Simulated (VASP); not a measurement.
## ZnCu2SnS4: formation energy of Sn on the Cu site

Wanted: what Sn on the Cu site costs in ZnCu2SnS4 and how the lattice relaxes round it. The start is a cell from a database of measured crystal structures.

Calculated with VASP 6.6.1; PBE, no spin polarisation; plane waves and PAW (Sn, Zn, Cu, S), in the first sound run; inputs show where later runs differ.

## 1. The host crystal

The structure is tetragonal, space group I-4 (No. 82). The conventional cell has a = 5.434 Å, b = 5.434 Å, c = 10.850 Å, α = 90.00°, β = 90.00°, γ = 90.00°. Sn has 4 S at 2.41 Å nearest. Zn has 4 S at 2.33 Å nearest. Nearest to Cu lie 4 S at 2.33 Å. Nearest to S lie 1 Zn at 2.33 Å and 2 Cu at 2.33 Å and 1 Sn at 2.41 Å. Farther neighbours and most contacts between anions are not listed.

Structure file:

```xyz
8
Lattice="-2.7171 2.7171 5.4248 2.7171 -2.7171 5.4248 2.7171 2.7171 -5.4248" Properties=species:S:1:pos:R:3 pbc="T T T"
Sn    0.0000    0.0000    5.4248
Zn    2.7171    0.0000    2.7124
Cu    0.0000    2.7171    2.7124
Cu    0.0000    0.0000    0.0000
S     1.3944    1.3922    4.0338
S    -1.3922    1.3944    6.8158
S     1.3227    1.3249   -1.3910
S     4.1093    1.3227    1.3910
```

## 2. Relaxing the host crystal

The later steps need the crystal at this functional's own lattice; a raised cutoff keeps the stress reliable while the cell changes.

File INCAR:

```
SYSTEM = ZnCu2SnS4
PREC = Accurate
ENCUT = 390
EDIFF = 1E-06
NELM = 120
ISMEAR = 0
SIGMA = 0.05
LREAL = .FALSE.
ALGO = Normal
GGA = PE
NBANDS = 39
LASPH = .TRUE.
LORBIT = 11
LWAVE = .FALSE.
LCHARG = .FALSE.
KPAR = 4
IBRION = 2
NSW = 40
ISIF = 3
EDIFFG = -0.02
POTIM = 0.4
```

File POSCAR:

```
ZnCu2SnS4
1.0
   -2.7171000000      2.7171000000      5.4248000000
    2.7171000000     -2.7171000000      5.4248000000
    2.7171000000      2.7171000000     -5.4248000000
Sn Zn Cu S
1 1 2 4
Direct
    0.5000000000      0.5000000000      0.0000000000
    0.2500000000      0.7500000000      0.5000000000
    0.7500000000      0.2500000000      0.5000000000
    0.0000000000      0.0000000000      0.0000000000
    0.6279900000      0.6283900000      0.5128000000
    0.8848100000      0.3720100000      0.0004000000
    0.1155900000      0.1151900000      0.4872000000
    0.3716100000      0.8844100000      0.9996000000
```

File KPOINTS:

```
Automatic mesh
0
Gamma
5 5 5
0 0 0
```

PAW data sets: Sn, Zn, Cu and S (PBE family, release 64).

Launch:

```console
$ mpirun -np 4 vasp_std
```

What it wrote:

```text
[banner, memory and clock lines left out]
running    4 mpi-ranks, on    1 nodes
 distrk:  each k-point on    1 cores,    4 groups
 distr:  one band on    1 cores,    1 groups

 POSCAR found type information on POSCAR SnZnCuS
 POSCAR found :  4 types and       8 ions
 LDA part: xc-table for (Slater+PW92), standard interpolation
 POSCAR, INCAR and KPOINTS ok, starting setup
 FFT: planning ... GRIDC
 FFT: planning ... GRID_SOFT
 FFT: planning ... GRID
 WAVECAR not read
 entering main loop
       N       E                     dE             d eps       ncg     rms          rms(c)
DAV:   1     0.489204198865E+03    0.48920E+03   -0.22442E+04  1638   0.143E+03
DAV:   2     0.336379349763E+02   -0.45557E+03   -0.43542E+03  1659   0.358E+02
DAV:   3    -0.310994617492E+02   -0.64737E+02   -0.63308E+02  2268   0.151E+02
DAV:   4    -0.348206086510E+02   -0.37211E+01   -0.36917E+01  2405   0.378E+01
DAV:   5    -0.349388880977E+02   -0.11828E+00   -0.11817E+00  2258   0.603E+00    0.168E+01
DAV:   6    -0.342704040168E+02    0.66848E+00   -0.33288E+01  2637   0.102E+02    0.122E+01
DAV:   7    -0.324167427473E+02    0.18537E+01   -0.10131E+01  2268   0.878E+01    0.807E+00
DAV:   8    -0.326363001571E+02   -0.21956E+00   -0.34051E+00  2436   0.212E+01    0.387E+00
DAV:   9    -0.325216634004E+02    0.11464E+00   -0.10791E+00  2213   0.207E+01    0.744E-01
DAV:  10    -0.325182540480E+02    0.34094E-02   -0.85237E-02  2358   0.606E+00    0.265E-01
DAV:  11    -0.325190015658E+02   -0.74752E-03   -0.12586E-02  2615   0.214E+00    0.208E-01
DAV:  12    -0.325192328760E+02   -0.23131E-03   -0.13560E-03  2676   0.854E-01    0.809E-02
DAV:  13    -0.325194476388E+02   -0.21476E-03   -0.54030E-04  2402   0.201E-01    0.493E-02
DAV:  14    -0.325194365236E+02    0.11115E-04   -0.14096E-04  2597   0.255E-01    0.180E-02
DAV:  15    -0.325194413719E+02   -0.48483E-05   -0.26596E-05  2486   0.833E-02    0.732E-03
DAV:  16    -0.325194439200E+02   -0.25481E-05   -0.36313E-06  1720   0.123E-02    0.597E-03
DAV:  17    -0.325194441299E+02   -0.20988E-06   -0.34762E-07  1239   0.822E-03
   1 F= -.32519444E+02 E0= -.32519444E+02  d E =-.325194E+02
 curvature:   0.00 expect dE= 0.000E+00 dE for cont linesearch  0.000E+00
 trial: gam= 0.00000 g(F)=  0.570E-01 g(S)=  0.611E-01 ort = 0.000E+00 (trialstep = 0.100E+01)
 search vector abs. value=  0.118E+00
 bond charge predicted
       N       E                     dE             d eps       ncg     rms          rms(c)
DAV:   1    -0.331501022259E+02   -0.63066E+00   -0.12519E+01  2165   0.538E+01    0.618E+00
DAV:   2    -0.328072872730E+02    0.34281E+00   -0.61289E+00  1940   0.577E+01    0.323E+00
DAV:   3    -0.326216564856E+02    0.18563E+00   -0.18895E+00  2255   0.258E+01    0.205E+00
DAV:   4    -0.325949106714E+02    0.26746E-01   -0.17527E-01  2758   0.557E+00    0.876E-01
DAV:   5    -0.325838226908E+02    0.11088E-01   -0.18351E-02  2540   0.213E+00    0.319E-01
DAV:   6    -0.325829136016E+02    0.90909E-03   -0.74540E-03  2422   0.115E+00    0.209E-01
DAV:   7    -0.325828367847E+02    0.76817E-04   -0.92647E-04  2470   0.924E-01    0.166E-01
DAV:   8    -0.325828106222E+02    0.26162E-04   -0.20267E-04  2726   0.498E-01    0.126E-01
DAV:   9    -0.325827886330E+02    0.21989E-04   -0.12149E-04  2983   0.179E-01    0.348E-02
DAV:  10    -0.325827883955E+02    0.23745E-06   -0.32703E-05  2286   0.911E-02    0.334E-02
DAV:  11    -0.325827877297E+02    0.66581E-06   -0.22718E-06  1341   0.164E-02
   2 F= -.32582788E+02 E0= -.32582748E+02  d E =-.633436E-01
[...]
3 F= -.32583359E+02 E0= -.32583283E+02  d E =-.639152E-01
[...]
4 F= -.32583435E+02 E0= -.32583368E+02  d E =-.639912E-01
[...]
5 F= -.32596095E+02 E0= -.32596007E+02  d E =-.126601E-01
[...]
6 F= -.32600810E+02 E0= -.32600672E+02  d E =-.173746E-01
[...]
7 F= -.32601831E+02 E0= -.32601709E+02  d E =-.183958E-01
[...]
8 F= -.32601835E+02 E0= -.32601714E+02  d E =-.183996E-01
 curvature:  -1.47 expect dE=-0.248E-03 dE for cont linesearch -0.247E-05
 ZBRENT: accuracy reached
 trial: gam= 0.01895 g(F)=  0.100E-03 g(S)=  0.684E-04 ort = 0.174E-03 (trialstep = 0.128E+01)
 search vector abs. value=  0.181E-03
 bond charge predicted
       N       E                     dE             d eps       ncg     rms          rms(c)
DAV:   1    -0.326025750933E+02   -0.73956E-03   -0.19439E-02  2352   0.169E+00    0.216E-01
DAV:   2    -0.326023996798E+02    0.17541E-03   -0.87514E-03  2060   0.185E+00    0.131E-01
DAV:   3    -0.326020338327E+02    0.36585E-03   -0.24594E-03  2294   0.110E+00    0.620E-02
DAV:   4    -0.326020129880E+02    0.20845E-04   -0.19183E-04  2444   0.127E-01    0.320E-02
DAV:   5    -0.326020016583E+02    0.11330E-04   -0.22185E-05  2332   0.109E-01    0.143E-02
DAV:   6    -0.326019998060E+02    0.18523E-05   -0.15614E-05  2343   0.979E-02    0.711E-03
DAV:   7    -0.326019991390E+02    0.66696E-06   -0.40369E-06  1469   0.705E-02
   9 F= -.32601999E+02 E0= -.32601872E+02  d E =-.164181E-03
 trial-energy change:   -0.000164  1 .order   -0.000161   -0.000219   -0.000103
 step:   2.4028(harm=  2.4028)  dis= 0.00201  next Energy=   -32.602041 (dE=-0.206E-03)
 reached required accuracy - stopping structural energy minimisation
```

It took 6.2 min on 4 MPI ranks of AMD EPYC 7R43, shared host; peak memory 1.6 GiB; 25 min of CPU time.

The logs omit lines about the potential files and the build; timing stands in the text.

OUTCAR, selected parts (step 2):

```text
ion  position               nearest neighbor table
   1  0.500  0.500  0.000-   5 2.41   6 2.41   7 2.41   8 2.41
   2  0.250  0.750  0.500-   5 2.33   6 2.33   7 2.33   8 2.33
   3  0.750  0.250  0.500-   6 2.33   7 2.33   8 2.33   5 2.33
   4  0.000  0.000  0.000-   8 2.33   5 2.33   7 2.33   6 2.33
   5  0.628  0.628  0.513-   2 2.33   4 2.33   3 2.33   1 2.41
   6  0.885  0.372  0.000-   2 2.33   4 2.33   3 2.33   1 2.41
   7  0.116  0.115  0.487-   2 2.33   4 2.33   3 2.33   1 2.41
   8  0.372  0.884  1.000-   2 2.33   4 2.33   3 2.33   1 2.41

  LATTYP: Found a body centered tetragonal cell.
 ALAT       =     5.4342000000
 C/A-ratio  =     1.9965404291

 Subroutine GETGRP returns: Found  4 space group operations
 (whereof  4 operations were pure point group operations)

The static configuration has the point symmetry S_4 .

 Found     21 irreducible k-points:

   k-points           NKPTS =     21   k-points in BZ     NKDIM =     21   number of bands    NBANDS=     39

   dimension x,y,z NGX =    48 NGY =   48 NGZ =   48
   dimension x,y,z NGXF=    96 NGYF=   96 NGZF=   96

   ENCUT  =  390.0 eV  28.66 Ry    5.35 a.u.  10.70 10.70 10.70*2*pi/ulx,y,z

   NELECT =      62.0000    total number of electrons

 k-points in reciprocal lattice and weights: Automatic mesh
   0.00000000  0.00000000  0.00000000       0.008
   0.20000000  0.00000000  0.00000000       0.064
   0.40000000 -0.00000000  0.00000000       0.064
   0.20000000  0.20000000  0.00000000       0.064
   0.40000000  0.20000000  0.00000000       0.064
  -0.40000000 -0.20000000 -0.40000000       0.064
  -0.40000000  0.20000000 -0.00000000       0.064
   0.40000000 -0.20000000 -0.20000000       0.064
  -0.20000000  0.20000000  0.00000000       0.032
[...]
-0.40000000  0.40000000  0.40000000       0.032
  -0.40000000 -0.40000000  0.40000000       0.016

 average (electrostatic) potential at core
       1 -45.8694       2 -35.1645       3 -66.1625       4 -66.1782       5 -87.7443
       6 -87.7443       7 -87.7443       8 -87.7443

 E-fermi :   4.2930

 k-point     1 :       0.0000    0.0000    0.0000
  band No.  band energies     occupation
    ...
     27       2.6681      2.00000
     28       2.8344      2.00000
     29       4.1877      1.99710
     30       4.1877      1.99710
     31       4.2542      1.72750
     32       4.3313      0.27831
     33       6.2135      0.00000
     34       6.9365      0.00000
     35       7.8975      0.00000
     36       7.8975      0.00000
    ...

 k-point     2 :       0.2000    0.0000    0.0000
  band No.  band energies     occupation
    ...
     27       2.8027      2.00000
     28       2.9266      2.00000
     29       3.4677      2.00000
     30       3.8962      2.00000
     31       4.1080      2.00000
     32       5.1705      0.00000
     33       6.7639      0.00000
     34       7.1867      0.00000
     35       7.6197      0.00000
     36       7.7535      0.00000
    ...

 k-point     3 :       0.4000   -0.0000    0.0000
  band No.  band energies     occupation
    ...
     27       2.9219      2.00000
     28       3.0522      2.00000
     29       3.2214      2.00000
     30       3.3757      2.00000
     31       3.8311      2.00000
     32       5.6358      0.00000
     33       7.2683      0.00000
     34       7.4013      0.00000
     35       7.9815      0.00000
     36       8.2198      0.00000
    ...

  Total       -0.0185190     -0.0185190      0.0537223      0.0000000      0.0000000      0.0000000
  in kB       -0.1816031     -0.1816031      0.5268177      0.0000003      0.0000000      0.0000000
  external PRESSURE =       0.0545371 kB  Pullay stress =       0.0000000 kB

  energy-cutoff  :      390.00
  volume of cell :      163.38
      direct lattice vectors                 reciprocal lattice vectors
    -2.735525566  2.735525566  5.458377199    -0.000000000  0.182780233  0.091602317
     2.735525566 -2.735525566  5.458377199     0.182780233  0.000000000  0.091602317
     2.735525566  2.735525566 -5.458377199     0.182780233  0.182780233  0.000000000

 POSITION                                       TOTAL-FORCE (eV/Angst)
 -----------------------------------------------------------------------------------
      0.00000      0.00000      5.45838        -0.000000     -0.000000      0.000000
      2.73553      0.00000      2.72919         0.000000     -0.000000      0.000000
     -0.00000      2.73553      2.72919        -0.000000     -0.000000      0.000000
      0.00000      0.00000      0.00000         0.000000     -0.000000      0.000000
      1.41316      1.45359      4.04545        -0.007011      0.006899      0.009949
      1.28193      4.14869      1.41293        -0.006899     -0.007011     -0.009949
      1.32236      1.28193     -1.41293         0.007011     -0.006899      0.009949
      1.45359     -1.41316      6.87130         0.006899      0.007011     -0.009949
 -----------------------------------------------------------------------------------
    total drift:                                0.000022      0.000022      0.000025

  FREE ENERGIE OF THE ION-ELECTRON SYSTEM (eV)
  ---------------------------------------------------
  free  energy   TOTEN  =       -32.6019991390 eV

  energy  without entropy=      -32.6017447893  energy(sigma->0) =      -32.60187196

 reached required accuracy - stopping structural energy minimisation

 total charge
# of ion       s       p       d       tot
------------------------------------------
    1        1.339   1.555   0.294   3.187
    2        0.523   0.449   9.793  10.765
    3        0.362   0.359   9.258   9.979
    4        0.361   0.355   9.257   9.973
    5        1.331   2.369   0.000   3.699
    6        1.331   2.369   0.000   3.699
    7        1.331   2.369   0.000   3.699
    8        1.331   2.369   0.000   3.699
--------------------------------------------------
tot          7.907  12.193  28.601  48.701

[... 3 further parts left out ...]
```

This run has no spin polarisation, so a moment on Cu, if there is one, isn't seen. The gap is read on the k-mesh alone, so it is an upper bound where the band edges lie off the mesh. The gap is under twice the smearing width, so the edge states are partly filled and the run can't tell a small gap from a semimetal. The data set Sn keeps the semicore shell frozen, which is cheaper and a little less accurate. The run keeps the 4 symmetry operations of its start, so it cannot find a distortion of lower symmetry.

Step by step:

```tsv
step	energy less that of the first step (eV)	largest force (eV/Å)	pressure (GPa)	volume (Å³)
1	0.0000	0.6079	2.06	160.20
2	-0.0633	0.2673	-0.35	165.01
3	-0.0639	0.2221	-0.78	165.77
4	-0.0640	0.2339	-0.69	165.59
5	-0.0767	0.1353	-0.40	164.53
6	-0.0814	0.0492	0.20	162.66
7	-0.0824	0.0239	0.11	163.17
8	-0.0824	0.0255	0.06	163.23
9	-0.0826	0.0140	0.01	163.38
```

```tsv
conventional cell, symmetrised	before	after	change
a (Å)	5.434	5.471	+0.7 %
b (Å)	5.434	5.471	+0.7 %
c (Å)	10.850	10.917	+0.6 %
volume (Å³/atom)	20.02	20.42	+2.0 %
```

The atoms that moved most (Å, as changes of fractional coordinates times the final cell):

```tsv
atom	dx	dy	dz	length
S7	-0.009	-0.052	-0.013	0.054
S8	0.052	-0.009	0.013	0.054
S5	0.009	0.052	-0.013	0.054
S6	-0.052	0.009	0.013	0.054
```

The relaxed structure:

```xyz
8
Lattice="-2.7355 2.7355 5.4584 2.7355 -2.7355 5.4584 2.7355 2.7355 -5.4584" Properties=species:S:1:pos:R:3 pbc="T T T"
Sn    0.0000    0.0000    5.4584
Zn    2.7355    0.0000    2.7292
Cu    0.0000    2.7355    2.7292
Cu    0.0000    0.0000    0.0000
S     1.4132    1.4536    4.0455
S    -1.4536    1.4132    6.8713
S     1.3224    1.2819   -1.4129
S     4.1891    1.3224    1.4129
```

This step gave:

```
electronic cycles                               : 86
electrons                                       : 62
free energy (TOTEN)                             : -32.60 eV
energy at zero smearing                         : -32.60 eV
Fermi energy                                    : 4.293 eV
labelled metallic, from the levels on this mesh : no
gap on the k-mesh                               : 0.07710 eV
least direct gap on the k-mesh                  : 0.07710 eV
```

The run ended after 9 ionic steps, 0.083 eV below its first step, once forces and stress met EDIFFG = -0.02.

(Part 1 of 5 ends here.)

[Lines on the potential files, build, host, timing and source positions are cut from VASP's logs without a mark.]

[Logs are printed without paths, hosts, clocks, repeated set-up lines and the standing remarks that a program may print on its own settings, such as how far it seeks lower states.]

[Hosts, paths, dates, database ids (printed as entryN), source tags and the programs' standing remarks are cut or masked in the printed files.]

[In band tables of VASP the shares of atoms and orbitals are scaled to a sum of 1 inside the atoms' spheres.]

[Runs that stopped without an error message from VASP are left out.]
